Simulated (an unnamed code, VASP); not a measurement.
# ZrCl4 in two plane-wave programs, part 2 of 2

Wanted: the spread between two codes on one cell, functional and k mesh. The cell is taken from a series of runs on this material, whose earlier steps may have relaxed, scaled, displaced or heated it; both programs get it as it stands.

VASP 6.6.1 and the unnamed code.

So far: The starting structure; the unnamed code: relaxation of cell and atoms, PBE with D3(BJ); VASP: relaxation of cell and atoms, PBE with D3(BJ).

### 3. VASP: relaxation of cell and atoms, PBE with D3(BJ) (continued)

Level of this step: PBE with D3(BJ); plane waves and PAW (Zr_sv, Cl) (VASP).

Numbers of over 12 decimals in the logs are rounded to 6 here.

OUTCAR, selected parts (step 3):

```text
ion  position               nearest neighbor table
   1  1.000  0.164  0.250-   7 2.31   8 2.31   3 2.50   4 2.50   6 2.66   5 2.66
   2  1.000  0.836  0.750-  10 2.31   9 2.31   5 2.50   6 2.50   3 2.66   4 2.66
   3  0.226  0.108  0.998-   1 2.50   2 2.66
   4  0.774  0.108  0.502-   1 2.50   2 2.66
   5  0.774  0.892  0.002-   2 2.50   1 2.66
   6  0.226  0.892  0.498-   2 2.50   1 2.66
   7  0.745  0.363  0.021-   1 2.31
   8  0.255  0.363  0.480-   1 2.31
   9  0.255  0.637  0.980-   2 2.31
  10  0.745  0.637  0.521-   2 2.31

  LATTYP: Found a simple monoclinic cell.
 ALAT       =     6.2560002195
 B/A-ratio  =     1.1839833344
 C/A-ratio  =     1.0167838518
 COS(beta)  =    -0.3305143746

 Subroutine GETGRP returns: Found  4 space group operations
 (whereof  2 operations were pure point group operations)

The static configuration has the point symmetry S_2 .
 The point group associated with its full space group is C_2h.

 Found     30 irreducible k-points:

   k-points           NKPTS =     30   k-points in BZ     NKDIM =     30   number of bands    NBANDS=     50

   dimension x,y,z NGX =    48 NGY =   54 NGZ =   48
   dimension x,y,z NGXF=    96 NGYF=  108 NGZF=   96

   ENCUT  =  500.0 eV  36.75 Ry    6.06 a.u.  11.60 13.50 11.41*2*pi/ulx,y,z

   NELECT =      80.0000    total number of electrons

 k-points in reciprocal lattice and weights: Automatic mesh
   0.00000000  0.00000000  0.00000000       0.016
   0.25000000  0.00000000 -0.00000000       0.031
   0.50000000  0.00000000 -0.00000000       0.016
   0.00000000  0.25000000  0.00000000       0.031
   0.25000000  0.25000000 -0.00000000       0.062
   0.50000000  0.25000000 -0.00000000       0.031
   0.00000000  0.50000000  0.00000000       0.016
   0.25000000  0.50000000 -0.00000000       0.031
   0.50000000  0.50000000 -0.00000000       0.016
[...]
0.25000000  0.50000000  0.50000000       0.031
   0.50000000  0.50000000  0.50000000       0.016

 Edisp (eV)   -2.07584

 average (electrostatic) potential at core
       1 -82.9159       2 -82.9159       3 -93.6949       4 -93.6949       5 -93.6949
       6 -93.6949       7 -93.1851       8 -93.1851       9 -93.1851      10 -93.1851

 E-fermi :   1.9553

 k-point     1 :       0.0000    0.0000    0.0000
  band No.  band energies     occupation
    ...
     36      -0.2428      2.00000
     37      -0.1720      2.00000
     38      -0.1122      2.00000
     39       0.1236      2.00000
     40       0.1575      2.00000
     41       3.8022      0.00000
     42       3.8704      0.00000
     43       4.0541      0.00000
     44       4.1838      0.00000
     45       4.2215      0.00000
    ...

 k-point     2 :       0.2500    0.0000   -0.0000
  band No.  band energies     occupation
    ...
     36      -0.2405      2.00000
     37      -0.2274      2.00000
     38      -0.2197      2.00000
     39       0.0359      2.00000
     40       0.0599      2.00000
     41       3.8857      0.00000
     42       3.8965      0.00000
     43       4.0196      0.00000
     44       4.1267      0.00000
     45       4.1680      0.00000
    ...

 k-point     3 :       0.5000    0.0000   -0.0000
  band No.  band energies     occupation
    ...
     36      -0.2854      2.00000
     37      -0.1812      2.00000
     38      -0.1752      2.00000
     39      -0.0922      2.00000
     40      -0.0652      2.00000
     41       3.9186      0.00000
     42       3.9462      0.00000
     43       3.9645      0.00000
     44       4.0725      0.00000
     45       4.1624      0.00000
    ...

 Edisp (eV)   -2.07576

  Total       0.01646     0.01105    -0.00631     0.00000     0.00000     0.00578
  in kB       0.09558     0.06414    -0.03665     0.00000     0.00000     0.03354
  external pressure =        0.04 kB  Pullay stress =        0.00 kB

  energy-cutoff  :      500.00
  volume of cell :      275.98
      direct lattice vectors                 reciprocal lattice vectors
     6.327819361  0.000000000  0.033984738     0.157740179  0.000000000  0.054396154
     0.000000000  7.411509772  0.000000000     0.000000000  0.134925276  0.000000000
    -2.025515144  0.000000000  5.873671192    -0.000912676  0.000000000  0.169936540

 POSITION                                       TOTAL-FORCE (eV/Angst)
 -----------------------------------------------------------------------------------
      5.82144      1.23246      1.50240         0.000000     -0.003324     -0.000000
      4.80868      6.17905      4.43924         0.000000      0.003324     -0.000000
     -0.56489      0.80406      5.86005        -0.001335     -0.002061     -0.001434
      3.85444      0.80406      2.98444         0.001335     -0.002061      0.001434
      4.86719      6.60745      0.04761         0.001335      0.002061      0.001434
      0.44787      6.60745      2.92321        -0.001335      0.002061     -0.001434
      4.67001      2.70997      0.12460         0.000266      0.002847     -0.001140
      0.64505      2.70997      2.84622        -0.000266      0.002847      0.001140
     -0.36771      4.70154      5.78306        -0.000266     -0.002847      0.001140
      3.65725      4.70154      3.06144         0.000266     -0.002847     -0.001140
 -----------------------------------------------------------------------------------
    total drift:                                0.005273      0.000000     -0.001409

  FREE ENERGIE OF THE ION-ELECTRON SYSTEM (eV)
  ---------------------------------------------------
  free  energy   TOTEN  =       -51.7962038409 eV

  energy  without entropy=      -51.7962038409  energy(sigma->0) =      -51.79620384

 reached required accuracy - stopping structural energy minimisation

 total charge
# of ion       s       p       d       tot
------------------------------------------
    1        2.179   6.021   1.401   9.601
    2        2.179   6.021   1.401   9.601
    3        1.603   3.545   0.000   5.148
    4        1.603   3.545   0.000   5.148
    5        1.603   3.545   0.000   5.148
    6        1.603   3.545   0.000   5.148
    7        1.609   3.526   0.000   5.135
    8        1.609   3.526   0.000   5.135
    9        1.609   3.526   0.000   5.135
   10        1.609   3.526   0.000   5.135
--------------------------------------------------
tot         17.205  40.327   2.803  60.334

[... 3 further parts left out ...]
```

### 4. Differences

Known differences besides the potentials themselves: the cutoff is 420 eV in the unnamed code and 500 eV in VASP; the unnamed code adds a Pulay correction to the stress that steers its cell, VASP none. Total energies have different zeros and are not compared.

Compared:

```csv
quantity,unnamed code,VASP,difference
volume (Å³),278.04,275.98,+0.75 %
"edge a after relaxation, in the typed setting (Å)",6.347,6.328,+0.30 %
"edge b after relaxation, in the typed setting (Å)",7.433,7.412,+0.29 %
"edge c after relaxation, in the typed setting (Å)",6.220,6.213,+0.12 %
```

### 5. Summary of results

- difference in volume (relaxation of cell and atoms, PBE with D3(BJ)): 0.75 %

In words: The difference in volume is 0.75 % (relaxation of cell and atoms, PBE with D3(BJ)), within the 1.2 % picked in this series as the mark of a large difference, as far as the stopping tolerances let one tell. How closely two codes agree says nothing of how well the functional describes the real material.

[Lines on the potential files, build, host, timing and source positions are cut from VASP's logs without a mark.]

[Logs are printed without paths, hosts, clocks, repeated set-up lines and the standing remarks that a program may print on its own settings, such as how far it seeks lower states.]

[Hosts, paths, dates, database ids (printed as entryN), source tags and the programs' standing remarks are cut or masked in the printed files.]

[VASP runs that did not converge can be left out without a line of their own.]
